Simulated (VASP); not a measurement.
# H4BrN in VASP: a series of runs

The runs below take H4BrN through single point, with PBEsol.

All numbers are computed with VASP 6.6.1; they aren't measurements. Logs are shortened: lines on timing, memory, paths and dates and some standing lists are left out, and cuts for length are marked.

**1. The cell of the first run**

Symmetry: P-43m, No. 215, cubic system. The conventional cell has a = 4.000 Å, b = 4.000 Å, c = 4.000 Å, α = 90.00°, β = 90.00°, γ = 90.00°. Within 1.4 Å of H (site symmetry 3m) lie 1 N at 1.03 Å. Br (site symmetry -43m) has 4 H at 2.44 Å within 3.2 Å. N (site symmetry -43m) has 4 H at 1.03 Å within 1.4 Å.

**2. Single point, PBEsol**

INCAR

```
SYSTEM = H4BrN
PREC = Accurate
ENCUT = 520
EDIFF = 1E-7
ISMEAR = 0
SIGMA = 0.02
LREAL = .FALSE.
LASPH = .TRUE.
NELM = 100
ALGO = Normal
ISIF = 2
LWAVE = .FALSE.
LCHARG = .FALSE.
GGA = PS
NBANDS = 17
```

KPOINTS

```
Automatic mesh
0
G
  5 5 5
  0 0 0
```

POSCAR

```
H4BrN
1.0
    4.0000000000      0.0000000000      0.0000000000
    0.0000000000      4.0000000000      0.0000000000
    0.0000000000      0.0000000000      4.0000000000
H Br N
4 1 1
Direct
    0.1480000000      0.1480000000      0.1480000000
    0.1480000000      0.8520000000      0.8520000000
    0.8520000000      0.8520000000      0.1480000000
    0.8520000000      0.1480000000      0.8520000000
    0.5000000000      0.5000000000      0.5000000000
    0.0000000000      0.0000000000      0.0000000000
```

Potentials or basis: VASP PAW PBE potentials, release 64 (H, Br, N).

Run with:

```
$ cat potpaw_PBE.64/H/POTCAR potpaw_PBE.64/Br/POTCAR potpaw_PBE.64/N/POTCAR > POTCAR
$ mpirun -np 1 vasp_std > vasp.out
```

OUTCAR:

```text
SYSTEM = H4BrN
   PREC = Accurate
   ENCUT = 520
   EDIFF = 1E-7
   ISMEAR = 0
   LREAL = .FALSE.
   LASPH = .TRUE.
   NELM = 100
   ISIF = 2
   GGA = PS

 ion  position               nearest neighbor table
   1  0.148  0.148  0.148-   6 1.03
   2  0.148  0.852  0.852-   6 1.03
   3  0.852  0.852  0.148-   6 1.03
   4  0.852  0.148  0.852-   6 1.03
   5  0.500  0.500  0.500-
   6  0.000  0.000  0.000-   1 1.03   2 1.03   3 1.03   4 1.03

  LATTYP: Found a simple cubic cell.
 ALAT       =     4.0000000000

  Lattice vectors:

 A1 = (   4.0000000000,   0.0000000000,   0.0000000000)
 A2 = (   0.0000000000,   4.0000000000,   0.0000000000)
 A3 = (   0.0000000000,   0.0000000000,   4.0000000000)

Analysis of symmetry for initial positions (statically):
=====================================================================
 Subroutine PRICEL returns:
 Original cell was already a primitive cell.

 Routine SETGRP: Setting up the symmetry group for a
 simple cubic supercell.

 Subroutine GETGRP returns: Found 24 space group operations
 (whereof 24 operations were pure point group operations)
 out of a pool of 48 trial point group operations.

The static configuration has the point symmetry T_d .

Analysis of symmetry for dynamics (positions and initial velocities):
=====================================================================
 Subroutine PRICEL returns:
 Original cell was already a primitive cell.

 Routine SETGRP: Setting up the symmetry group for a
 simple cubic supercell.

 Subroutine GETGRP returns: Found 24 space group operations
 (whereof 24 operations were pure point group operations)
 out of a pool of 48 trial point group operations.

The dynamic configuration has the point symmetry T_d .

 Subroutine INISYM returns: Found 24 space group operations
 (whereof 24 operations are pure point group operations),
 and found     1 'primitive' translations

----------------------------------------------------------------------------------------

                                     Primitive cell

  volume of cell :      64.0000

  direct lattice vectors                    reciprocal lattice vectors
     4.000000000  0.000000000  0.000000000     0.250000000  0.000000000  0.000000000
     0.000000000  4.000000000  0.000000000     0.000000000  0.250000000  0.000000000
     0.000000000  0.000000000  4.000000000     0.000000000  0.000000000  0.250000000

  length of vectors
     4.000000000  4.000000000  4.000000000     0.250000000  0.250000000  0.250000000

  position of ions in fractional coordinates (direct lattice)
     0.148000000  0.148000000  0.148000000
     0.148000000  0.852000000  0.852000000
     0.852000000  0.852000000  0.148000000
     0.852000000  0.148000000  0.852000000
     0.500000000  0.500000000  0.500000000
     0.000000000  0.000000000  0.000000000

  ion indices of the primitive-cell ions
   primitive index   ion index
                 1           1
                 2           2
                 3           3
                 4           4
                 5           5
                 6           6

----------------------------------------------------------------------------------------

 KPOINTS: Automatic mesh

Automatic generation of k-mesh.
 Grid dimensions read from file:
 generate k-points for:    5    5    5

 Generating k-lattice:

  Cartesian coordinates                     Fractional coordinates (reciprocal lattice)
     0.050000000  0.000000000  0.000000000     0.200000000  0.000000000  0.000000000
     0.000000000  0.050000000  0.000000000     0.000000000  0.200000000  0.000000000
     0.000000000  0.000000000  0.050000000     0.000000000  0.000000000  0.200000000

  Length of vectors
     0.050000000  0.050000000  0.050000000

  Shift w.r.t. Gamma in fractional coordinates (k-lattice)
     0.000000000  0.000000000  0.000000000

 Subroutine IBZKPT returns following result:
 ===========================================

 Found     10 irreducible k-points:

 Following reciprocal coordinates:
            Coordinates               Weight
  0.000000  0.000000  0.000000      1.000000
  0.200000  0.000000  0.000000      6.000000
  0.400000  0.000000  0.000000      6.000000
  0.200000  0.200000  0.000000     12.000000
  0.400000  0.200000  0.000000     24.000000
  0.400000  0.400000  0.000000     12.000000
  0.200000  0.200000  0.200000      8.000000
  0.400000  0.200000  0.200000     24.000000
  0.400000  0.400000  0.200000     24.000000
  0.400000  0.400000  0.400000      8.000000
   k-points           NKPTS =     10   k-points in BZ     NKDIM =     10   number of bands    NBANDS=     17
   number of dos      NEDOS =    301   number of ions     NIONS =      6
   total plane-waves  NPLWV =  27000
   dimension x,y,z NGX =    30 NGY =   30 NGZ =   30
   dimension x,y,z NGXF=    60 NGYF=   60 NGZF=   60
   ions per type =               4   1   1
   NGX,Y,Z   is equivalent  to a cutoff of  12.47, 12.47, 12.47 a.u.
   NGXF,Y,Z  is equivalent  to a cutoff of  24.94, 24.94, 24.94 a.u.
 SYSTEM =  H4BrN
   PREC   = accura    normal or accurate (medium, high low for compatibility)
   ISTART =      0    job   : 0-new  1-cont  2-samecut
   ICHARG =      2    charge: 1-file 2-atom 10-const
   ISPIN  =      1    spin polarized calculation?
   LNONCOLLINEAR =      F non collinear calculations
   LSORBIT =      F    spin-orbit coupling
   LASPH  =      T    aspherical Exc in radial PAW
   ENCUT  =  520.0 eV  38.22 Ry    6.18 a.u.   7.44  7.44  7.44*2*pi/ulx,y,z
   NELM   =    100;   NELMIN=  2; NELMDL= -5     # of ELM steps
   EDIFF  = 0.1E-06   stopping-criterion for ELM
   LREAL  =      F    real-space projection
   EDIFFG = 0.1E-05   stopping-criterion for IOM
   NSW    =      0    number of steps for IOM
   IBRION =     -1    ionic relax: 0-MD 1-quasi-New 2-CG
   NFREE  =      0    steps in history (QN), initial steepest desc. (CG)
   ISIF   =      2    stress and relaxation
   ISYM   =      2    0-nonsym 1-usesym 2-fastsym
   POTIM  = 0.5000    time-step for ionic-motion
   TEBEG  =    0.0;   TEEND  =   0.0 temperature during run
   PSTRESS=    0.0 pullay stress
   NELECT =      16.0000    total number of electrons
   NUPDOWN=      -1.0000    fix difference up-down
   EMIN   =  10.00;   EMAX   =-10.00  energy-range for DOS
   EFERMI =   0.00;   METHOD = LEGACY
   ISMEAR =     0;   SIGMA  =   0.02  broadening in eV -4-tet -1-fermi 0-gaus
   EFERMI_NEDOS =   21; number of points for ismear=-14 and -15
   IALGO  =     38    algorithm
   IMIX   =      4    mixing-type and parameters
     AMIX     =   0.40;   BMIX     =  1.00
     AMIX_MAG =   1.60;   BMIX_MAG =  1.00
  volume/ion in A,a.u.               =      10.67        71.98
  Fermi-wavevector in a.u.,A,eV,Ry     =   1.031307  1.948889 14.471090  1.063595
  Thomas-Fermi vector in A             =   2.165449
   LORBIT       =      0    0 simple, 1 ext, 2 COOP (PROOUT), +10 PAW based schemes
   GGA     = PS    functional components
   LHFCALC =     F    Hartree Fock is set to
   AEXX    =    0.0000 exact exchange contribution
   IVDW    =     0    specifies the selected vdW correction
   LEPSILON=     F    determine dielectric tensor
   LRPA    =     F    only Hartree local field effects (RPA)
 non-spin polarized calculation
 Gauss-broadening in eV      SIGMA  =   0.02
  energy-cutoff  :      520.00
  volume of cell :       64.00
 maximum number of plane-waves:      1749
 NGX is ok and might be reduce to    30
   NGX = 15   NGY = 15   NGZ = 15

 number of electron      15.9999989 magnetization

 Free energy of the ion-electron system (eV)
  ---------------------------------------------------
  ext. energy  EPLUGINS =         0.00000000
  ---------------------------------------------------
  free energy    TOTEN  =       -27.10314035 eV

  energy without entropy =      -27.10314035  energy(sigma->0) =      -27.10314035

 E-fermi :  -0.3161     XC(G=0):  -8.4249

 val. band max:       -0.4496170004   @ k =   0.4000   0.4000   0.0000
 cond. band min:       3.6808043293   @ k =   0.0000   0.0000   0.0000
 fundamental gap:      4.1304213297
 Fermi energy:        -0.3161340860

 k-point     1 :       0.0000    0.0000    0.0000
  band No.  band energies     occupation
      1     -18.7518      2.00000
      2     -13.1032      2.00000
      3      -7.9797      2.00000
      4      -7.9797      2.00000
      5      -7.9797      2.00000
      6      -0.4998      2.00000
[... 9 lines left out ...]
     16      14.1519      0.00000
     17      14.1519      0.00000

 k-point     2 :       0.2000    0.0000    0.0000
  band No.  band energies     occupation
      1     -18.7230      2.00000
      2     -13.1195      2.00000
      3      -8.0086      2.00000
      4      -7.9515      2.00000
      5      -7.9515      2.00000
      6      -1.2694      2.00000
[... 9 lines left out ...]
     16      12.9265      0.00000
     17      12.9265      0.00000

 k-point     3 :       0.4000    0.0000    0.0000
  band No.  band energies     occupation
      1     -18.6752      2.00000
      2     -13.1502      2.00000
      3      -8.0367      2.00000
      4      -7.9049      2.00000
      5      -7.9049      2.00000
      6      -2.1827      2.00000
[... 9 lines left out ...]
     16      11.6271      0.00000
     17      11.6271      0.00000

 k-point     4 :       0.2000    0.2000    0.0000
  band No.  band energies     occupation
      1     -18.6975      2.00000
      2     -13.1064      2.00000
      3      -8.1145      2.00000
      4      -7.9580      2.00000
      5      -7.8995      2.00000
      6      -1.3910      2.00000
[... 9 lines left out ...]
     16      12.6063      0.00000
     17      13.3806      0.00000
[... 63 lines left out ...]
      1     -18.6363      2.00000
      2     -13.0282      2.00000
      3      -8.2009      2.00000
      4      -8.0165      2.00000
      5      -8.0055      2.00000
      6      -1.7981      2.00000
[... 9 lines left out ...]
     16      12.5768      0.00000
     17      13.6708      0.00000

 k-point     9 :       0.4000    0.4000    0.2000
  band No.  band energies     occupation
      1     -18.6054      2.00000
      2     -12.9267      2.00000
      3      -8.2775      2.00000
      4      -8.2368      2.00000
      5      -7.9634      2.00000
      6      -1.6220      2.00000
[... 9 lines left out ...]
     16      13.3119      0.00000
     17      14.6938      0.00000

 k-point    10 :       0.4000    0.4000    0.4000
  band No.  band energies     occupation
      1     -18.5779      2.00000
      2     -12.8326      2.00000
      3      -8.1983      2.00000
      4      -8.1923      2.00000
      5      -8.1923      2.00000
      6      -1.7522      2.00000
[... 9 lines left out ...]
     16      15.0803      0.00000
     17      15.0803      0.00000

------------------------ aborting loop because EDIFF is reached ----------------------------------------

  FORCE on cell =-STRESS in cart. coord.  units (eV):
  Direction    XX          YY          ZZ          XY          YZ          ZX
  --------------------------------------------------------------------------------------
  -------------------------------------------------------------------------------------
  Total        0.8505622      0.8505622      0.8505622     -0.0000000      0.0000000     -0.0000000
  in kB       21.2929913     21.2929913     21.2929913     -0.0000000      0.0000000     -0.0000000
  external PRESSURE =      21.2929913 kB  Pullay stress =       0.0000000 kB

 VOLUME and BASIS-vectors are now :
 -----------------------------------------------------------------------------
  energy-cutoff  :      520.00
  volume of cell :       64.00
      direct lattice vectors                 reciprocal lattice vectors
     4.000000000  0.000000000  0.000000000     0.250000000  0.000000000  0.000000000
     0.000000000  4.000000000  0.000000000     0.000000000  0.250000000  0.000000000
     0.000000000  0.000000000  4.000000000     0.000000000  0.000000000  0.250000000

 POSITION                                       TOTAL-FORCE (eV/Angst)
 -----------------------------------------------------------------------------------
      0.59200      0.59200      0.59200         0.464072      0.464072      0.464072
      0.59200      3.40800      3.40800         0.464072     -0.464072     -0.464072
      3.40800      3.40800      0.59200        -0.464072     -0.464072      0.464072
      3.40800      0.59200      3.40800        -0.464072      0.464072     -0.464072
      2.00000      2.00000      2.00000        -0.000000      0.000000     -0.000000
      0.00000      0.00000      0.00000        -0.000000      0.000000     -0.000000
 -----------------------------------------------------------------------------------
    total drift:                               -0.000000     -0.000000      0.000000

  FREE ENERGIE OF THE ION-ELECTRON SYSTEM (eV)
  ---------------------------------------------------
  free  energy   TOTEN  =       -27.1031403487 eV

  energy  without entropy=      -27.1031403487  energy(sigma->0) =      -27.10314035
```

Wall time 11 s (1 thread of Intel Xeon 6975P-C, shared host); peak memory 0.17 GiB.

Results:

```yaml
Free_energy: -27.1031 eV
Pressure: 2.1 GPa
Largest_force: 0.804 eV/Å
Band_gap_on_the_k_mesh: 4.13 eV, indirect (least direct gap 4.18 eV)
```

Forces in eV/Å, atoms in the order of the input:
```
H    0.464  0.464  0.464
H    0.464 -0.464 -0.464
H   -0.464 -0.464  0.464
H   -0.464  0.464 -0.464
Br   0.000  0.000  0.000
N    0.000  0.000  0.000
```

Caveat: the PAW data sets were made with another functional, which shifts forces and pressure a little.

**3. Single point, PBEsol**

This run uses another cell than the first one, of 10.24 Å³/atom, 0.960 times its volume.

INCAR

```
SYSTEM = H4BrN
PREC = Accurate
ENCUT = 520
EDIFF = 1E-6
ISMEAR = 0
SIGMA = 0.02
LREAL = .False.
LASPH = .True.
NELM = 100
ALGO = Normal
ISIF = 2
LWAVE = .False.
LCHARG = .True.
GGA = PS
LELF = .True.
LVHAR = .True.
NBANDS = 17
```

KPOINTS

```
regular mesh
0
Gamma
  5 5 5
  0 0 0
```

Changes to POSCAR since step 2:

```diff
@@ -2,4 +2,4 @@
 1.0
-    4.0000000000      0.0000000000      0.0000000000
-    0.0000000000      4.0000000000      0.0000000000
+    3.9200000000      0.0000000000      0.0000000000
+    0.0000000000      3.9200000000      0.0000000000
     0.0000000000      0.0000000000      4.0000000000
```

Potentials or basis: VASP PAW PBE potentials, release 64 (H, Br, N).

Run with:

```
$ cat potpaw_PBE.64/H/POTCAR potpaw_PBE.64/Br/POTCAR potpaw_PBE.64/N/POTCAR > POTCAR
$ mpirun -np 1 vasp_std > vasp.out
```

Wall time 16 s (1 thread of Intel Xeon 6975P-C, shared host); peak memory 0.17 GiB.

The run converged. Its results:

```yaml
Free_energy: -27.0416 eV
Pressure: 5.1 GPa
Largest_force: 1.378 eV/Å
Band_gap_on_the_k_mesh: 4.28 eV, indirect (least direct gap 4.32 eV)
```

Forces on the atoms (eV/Å):
```
H    0.822  0.822  0.740
H    0.822 -0.822 -0.740
H   -0.822 -0.822  0.740
H   -0.822  0.822 -0.740
Br   0.000  0.000  0.000
N    0.000  0.000  0.000
```

Stress tensor (GPa, compression positive):
```
5.40 0.00 0.00
0.00 5.40 0.00
0.00 0.00 4.57
```

Levels at points of the mesh, in eV from the valence-band top:
```csv
k point,band 4,band 5,band 6,band 7,band 8,band 9,band 10,band 11,band 12,band 13
"(0.00, 0.00, 0.00)",-7.63,-7.63,-0.16,-0.05,-0.05,4.28,6.67,6.82,9.91,9.91
```

Caveat: the PAW data sets were made with another functional, which shifts forces and pressure a little. A k mesh can miss the band edges.

**4. Single point, PBEsol**

This run uses another cell than the first one, of 10.38 Å³/atom, 0.974 times its volume.

INCAR

```
SYSTEM = H4BrN
ALGO = Normal ; EDIFF = 1E-6
ENCUT = 520 ; GGA = PS
ISIF = 2 ; ISMEAR = 0
LASPH = .TRUE. ; LCHARG = .FALSE.
LREAL = .FALSE. ; LWAVE = .FALSE.
NBANDS = 17 ; NELM = 60
PREC = Accurate ; SIGMA = 0.02
```

KPOINTS

```
k-points
0
G
  5 5 5
  0 0 0
```

Changes to POSCAR since step 3:

```diff
@@ -2,4 +2,4 @@
 1.0
-    3.9200000000      0.0000000000      0.0000000000
-    0.0000000000      3.9200000000      0.0000000000
+    3.9466666667      0.0000000000      0.0000000000
+    0.0000000000      3.9466666667      0.0000000000
     0.0000000000      0.0000000000      4.0000000000
```

Run with:

```
$ cat potpaw_PBE.64/H/POTCAR potpaw_PBE.64/Br/POTCAR potpaw_PBE.64/N/POTCAR > POTCAR
$ mpirun -np 1 vasp_std > vasp.out
```

Wall time 16 s (1 thread of Intel Xeon 6975P-C, shared host); peak memory 0.17 GiB.

Results (log left out):

```yaml
Free_energy: -27.0677 eV
Pressure: 4.1 GPa
Largest_force: 1.181 eV/Å
Band_gap_on_the_k_mesh: 4.23 eV, indirect (least direct gap 4.28 eV)
```

Forces on the atoms (eV/Å):
```
H    0.700  0.700  0.645
H    0.700 -0.700 -0.645
H   -0.700 -0.700  0.645
H   -0.700  0.700 -0.645
Br   0.000  0.000  0.000
N    0.000  0.000  0.000
```

Stress tensor (GPa, compression positive):
```
4.26 0.00 0.00
0.00 4.26 0.00
0.00 0.00 3.70
```

Levels at points of the mesh, in eV from the valence-band top:
```csv
k point,band 6,band 7,band 8,band 9,band 10,band 11
"(0.00, 0.00, 0.00)",-0.12,-0.05,-0.05,4.23,6.72,6.82
```

Caveat: the PAW data sets were made with another functional, which shifts forces and pressure a little. A k mesh can miss the band edges.

**5. Single point, PBEsol**

This run uses another cell than the first one, of 10.52 Å³/atom, 0.987 times its volume.

INCAR

```
  ALGO = Normal
  EDIFF = 1E-6
  ENCUT = 520
  GGA = PS
  ISIF = 2
  ISMEAR = 0
  LASPH = True
  LCHARG = True
  LELF = True
  LREAL = False
  LVHAR = True
  LWAVE = False
  NBANDS = 17
  NELM = 60
  PREC = Accurate
  SIGMA = 0.02
```

KPOINTS

```
k-points
0
Gamma
  5 5 5
```

Changes to POSCAR since step 4:

```diff
@@ -2,4 +2,4 @@
 1.0
-    3.9466666667      0.0000000000      0.0000000000
-    0.0000000000      3.9466666667      0.0000000000
+    3.9733333333      0.0000000000      0.0000000000
+    0.0000000000      3.9733333333      0.0000000000
     0.0000000000      0.0000000000      4.0000000000
```

Run with:

```
$ cat potpaw_PBE.64/H/POTCAR potpaw_PBE.64/Br/POTCAR potpaw_PBE.64/N/POTCAR > POTCAR
$ mpirun -np 1 vasp_std > vasp.out
```

Run time: 15 s. Hardware: 1 thread of Intel Xeon 6975P-C, shared host; peak memory 0.17 GiB.

It converged, with:

```yaml
Free_energy: -27.0882 eV
Pressure: 3.1 GPa
Largest_force: 0.990 eV/Å
Band_gap_on_the_k_mesh: 4.18 eV, indirect (least direct gap 4.23 eV)
```

Forces on the atoms (eV/Å):
```
H    0.581  0.581  0.553
H    0.581 -0.581 -0.553
H   -0.581 -0.581  0.553
H   -0.581  0.581 -0.553
Br   0.000  0.000  0.000
N    0.000  0.000  0.000
```

Stress tensor (GPa, compression positive):
```
3.17 0.00 0.00
0.00 3.17 0.00
0.00 0.00 2.89
```

Levels at points of the mesh, in eV from the valence-band top:
```csv
k point,band 4,band 5,band 6,band 7,band 8,band 9,band 10,band 11,band 12,band 13
"(0.00, 0.00, 0.00)",-7.56,-7.56,-0.09,-0.05,-0.05,4.18,6.77,6.82,9.85,9.85
```

Caveat: the PAW data sets were made with another functional, which shifts forces and pressure a little. A k mesh can miss the band edges.

[end of part 1 of 2]
